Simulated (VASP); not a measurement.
# TiRh (P4/mmm) in VASP: further runs, part 2 of 3

VASP 6.6.1. The steps go on from the part before.

## Step 3: Single point, r2SCAN

This run uses another cell than the first one, of 13.55 Å³/atom.

Input file POSCAR:

```
TiRh
1.0
    2.8984960452      0.0000000000      0.0000000000
    0.0000000000      2.8984960452      0.0000000000
    0.0000000000      0.0000000000      3.2265913962
Ti Rh
1 1
Direct
    0.5000000000      0.5000000000      0.5000000000
    0.0000000000      0.0000000000      0.0000000000
```

Input file INCAR.step1:

```
SYSTEM = TiRh
PREC = Accurate
ENCUT = 550
ISMEAR = -1
SIGMA = 0.05
LREAL = .False.
LASPH = .True.
NELM = 120
NBANDS = 20
GGA = PE
ALGO = Normal
EDIFF = 1E-5
LWAVE = .True.
LCHARG = .False.
GGA_COMPAT = .False.
```

Input file INCAR.step2:

```
SYSTEM = TiRh
PREC = Accurate
ENCUT = 550
EDIFF = 1E-6
ISMEAR = -1
SIGMA = 0.05
LREAL = .False.
LASPH = .True.
NELM = 120
ALGO = Normal
ISIF = 2
LWAVE = .False.
LCHARG = .True.
METAGGA = R2SCAN
LMIXTAU = .True.
LELF = .True.
LVHAR = .True.
NBANDS = 20
ISTART = 1
GGA_COMPAT = .False.
```

Input file KPOINTS:

```
regular mesh
0
Gamma
  7 7 6
  0 0 0
```

Potentials or basis: VASP PAW PBE potentials, release 64 (Ti_sv, Rh_pv).

The run is started by

```sh
$ cat potpaw_PBE.64/Ti_sv/POTCAR potpaw_PBE.64/Rh_pv/POTCAR > POTCAR
$ cp INCAR.step1 INCAR
$ mpirun -np 1 vasp_std > vasp.out
$ cp INCAR.step2 INCAR
$ mpirun -np 1 vasp_std > vasp.out
```

OUTCAR:

```text
SYSTEM = TiRh
   PREC = Accurate
   ENCUT = 550
   EDIFF = 1E-6
   ISMEAR = -1
   LREAL = .False.
   LASPH = .True.
   NELM = 120
   ISIF = 2
   METAGGA = R2SCAN
   ISTART = 1

 ion  position               nearest neighbor table
   1  0.500  0.500  0.500-   2 2.61   2 2.61   2 2.61   2 2.61   2 2.61   2 2.61   2 2.61   2 2.61

   2  0.000  0.000  0.000-   1 2.61   1 2.61   1 2.61   1 2.61   1 2.61   1 2.61   1 2.61   1 2.61

  LATTYP: Found a simple tetragonal cell.
 ALAT       =     2.8984960452
[... 743 lines left out ...]
------------------------ aborting loop because EDIFF is reached ----------------------------------------

  FORCE on cell =-STRESS in cart. coord.  units (eV):
  Direction    XX          YY          ZZ          XY          YZ          ZX
  --------------------------------------------------------------------------------------
  -------------------------------------------------------------------------------------
  Total        3.5807136      3.5807136      3.5978898      0.0000000      0.0000000      0.0000000
  in kB      211.6366009    211.6366009    212.6517930      0.0000000      0.0000000      0.0000000
  external PRESSURE =     211.9749983 kB  Pullay stress =       0.0000000 kB

 VOLUME and BASIS-vectors are now :
 -----------------------------------------------------------------------------
  energy-cutoff  :      550.00
  volume of cell :       27.11
      direct lattice vectors                 reciprocal lattice vectors
     2.898496045  0.000000000  0.000000000     0.345006508  0.000000000  0.000000000
     0.000000000  2.898496045  0.000000000     0.000000000  0.345006508  0.000000000
     0.000000000  0.000000000  3.226591396     0.000000000  0.000000000  0.309924585

 POSITION                                       TOTAL-FORCE (eV/Angst)
 -----------------------------------------------------------------------------------
      1.44925      1.44925      1.61330         0.000000      0.000000      0.000000
      0.00000      0.00000      0.00000         0.000000      0.000000      0.000000
 -----------------------------------------------------------------------------------
    total drift:                                0.000000      0.000000     -0.000000

  FREE ENERGIE OF THE ION-ELECTRON SYSTEM (eV)
  ---------------------------------------------------
  free  energy   TOTEN  =       -38.5449276308 eV

  energy  without entropy=      -38.5234934276  energy(sigma->0) =      -38.53421053
```

OUTCAR.step1:

```text
SYSTEM = TiRh
   PREC = Accurate
   ENCUT = 550
   ISMEAR = -1
   LREAL = .False.
   LASPH = .True.
[... 775 lines left out ...]
      1.44925      1.44925      1.61330         0.000000      0.000000      0.000000
      0.00000      0.00000      0.00000         0.000000      0.000000      0.000000
 -----------------------------------------------------------------------------------
    total drift:                                0.000000      0.000000     -0.000000

  FREE ENERGIE OF THE ION-ELECTRON SYSTEM (eV)
  ---------------------------------------------------
  free  energy   TOTEN  =       -16.3879026841 eV

  energy  without entropy=      -16.3658198054  energy(sigma->0) =      -16.37686124
```

OSZICAR.step1:

```text
N       E                     dE             d eps       ncg     rms          rms(c)
DAV:   1     0.308075975000E+03    0.30808E+03   -0.15486E+04  1616   0.169E+03
DAV:   2     0.177614369451E+01   -0.30630E+03   -0.29691E+03  1680   0.490E+02
DAV:   3    -0.176080058689E+02   -0.19384E+02   -0.19021E+02  2720   0.113E+02
DAV:   4    -0.181585480761E+02   -0.55054E+00   -0.54880E+00  1928   0.154E+01
DAV:   5    -0.181711245611E+02   -0.12576E-01   -0.12576E-01  2004   0.194E+00    0.138E+01
DAV:   6    -0.169923405951E+02    0.11788E+01   -0.80886E+00  1676   0.281E+01    0.887E+00
DAV:   7    -0.165690441399E+02    0.42330E+00   -0.68272E+00  1712   0.189E+01    0.407E+00
DAV:   8    -0.163803352003E+02    0.18871E+00   -0.85105E-01  1808   0.813E+00    0.141E+00
DAV:   9    -0.163869554825E+02   -0.66203E-02   -0.47081E-02  1848   0.212E+00    0.348E-01
DAV:  10    -0.163878751568E+02   -0.91967E-03   -0.51377E-03  2024   0.503E-01    0.103E-01
DAV:  11    -0.163879540736E+02   -0.78917E-04   -0.34797E-04  1860   0.144E-01    0.466E-02
DAV:  12    -0.163879028051E+02    0.51268E-04   -0.97974E-05  1820   0.975E-02    0.270E-02
DAV:  13    -0.163879026841E+02    0.12100E-06   -0.18889E-05  1544   0.385E-02
   1 F= -.16387903E+02 E0= -.16376861E+02  d E =-.220829E-01
```

It took 1.8 min on 1 thread of Intel Xeon 8259CL, shared host; peak memory 0.17 GiB.

What came out:

```
Free energy            : -38.5449 eV
Pressure               : 21.2 GPa
Band gap on the k mesh : zero (an odd number of electrons rules out a gap without spin polarisation)
```

Stress tensor (GPa, compression positive):
```
21.16  0.00  0.00
 0.00 21.16  0.00
 0.00  0.00 21.27
```

Levels at points of the mesh, in eV from the Fermi level:
| k point | band 11 | band 12 | band 13 | band 14 | band 15 | band 16 |
| --- | --- | --- | --- | --- | --- | --- |
| (0.00, 0.00, 0.00) | -3.00 | -3.00 | -2.24 | 0.38 | 1.42 | 2.95 |
| (0.00, 0.00, 0.50) | -2.83 | -2.83 | -1.76 | -1.62 | -0.45 | 0.79 |

Caveat: the cell stands under pressure; the PAW data sets were made with another functional, which shifts forces and pressure a little.

## Step 4: Single point, r2SCAN

This run uses another cell than the first one, of 14.07 Å³/atom.

Input file POSCAR:

```
TiRh
1.0
    2.9381496478      0.0000000000      0.0000000000
    0.0000000000      2.9381496478      0.0000000000
    0.0000000000      0.0000000000      3.2604547883
Ti Rh
1 1
Direct
    0.5000000000      0.5000000000      0.5000000000
    0.0000000000      0.0000000000      0.0000000000
```

Input file INCAR.step1:

```
PREC     = Accurate       # precision mode
ENCUT    = 550            # plane-wave cutoff, eV
ISMEAR   = -1             # smearing method
SIGMA    = 0.05           # smearing width, eV
LREAL    = False          # projectors in reciprocal space
LASPH    = True           # aspherical terms in the spheres
NELM     = 120            # most SCF steps
NBANDS   = 20             # bands
GGA      = PE             # functional
ALGO     = Normal         # electronic algorithm
EDIFF    = 1E-5           # SCF threshold, eV
LWAVE    = True           # write WAVECAR
LCHARG   = False          # write CHGCAR
GGA_COMPAT= False
```

Input file INCAR.step2:

```
PREC     = Accurate       # precision mode
ENCUT    = 550            # plane-wave cutoff, eV
EDIFF    = 1E-6           # SCF threshold, eV
ISMEAR   = -1             # smearing method
SIGMA    = 0.05           # smearing width, eV
LREAL    = False          # projectors in reciprocal space
LASPH    = True           # aspherical terms in the spheres
NELM     = 120            # most SCF steps
ALGO     = Normal         # electronic algorithm
ISIF     = 2              # what is computed and relaxed
LWAVE    = False          # write WAVECAR
LCHARG   = False          # write CHGCAR
METAGGA  = R2SCAN         # meta-GGA
LMIXTAU  = True         
NBANDS   = 20             # bands
ISTART   = 1            
GGA_COMPAT= False
```

Input file KPOINTS:

```
Automatic mesh
0
Gamma
  7 7 6
```

The run is started by

```sh
$ cat potpaw_PBE.64/Ti_sv/POTCAR potpaw_PBE.64/Rh_pv/POTCAR > POTCAR
$ cp INCAR.step1 INCAR
$ mpirun -np 1 vasp_std > vasp.out
$ cp INCAR.step2 INCAR
$ mpirun -np 1 vasp_std > vasp.out
```

It took 2 min on 1 thread of Intel Xeon 8259CL, shared host; peak memory 0.17 GiB.

Results (log left out):

* Free energy: -38.6492 eV
* Pressure: 11.1 GPa
* Band gap on the k mesh: zero (an odd number of electrons rules out a gap without spin polarisation)

Levels at points of the mesh, in eV from the Fermi level:
```
           k point  band 9  band 10  band 11  band 12  band 13  band 14  band 15  band 16  band 17  band 18
(0.00, 0.00, 0.00)   -6.03    -5.87    -2.87    -2.87    -2.17     0.39     1.35     2.79     2.85     2.85
(0.00, 0.00, 0.50)   -4.78    -4.24    -2.73    -2.73    -1.71    -1.50    -0.46     0.75     0.75     2.06
```

Caveat: the cell stands under pressure; the PAW data sets were made with another functional, which shifts forces and pressure a little.

(Part 2 of 3 ends here.)
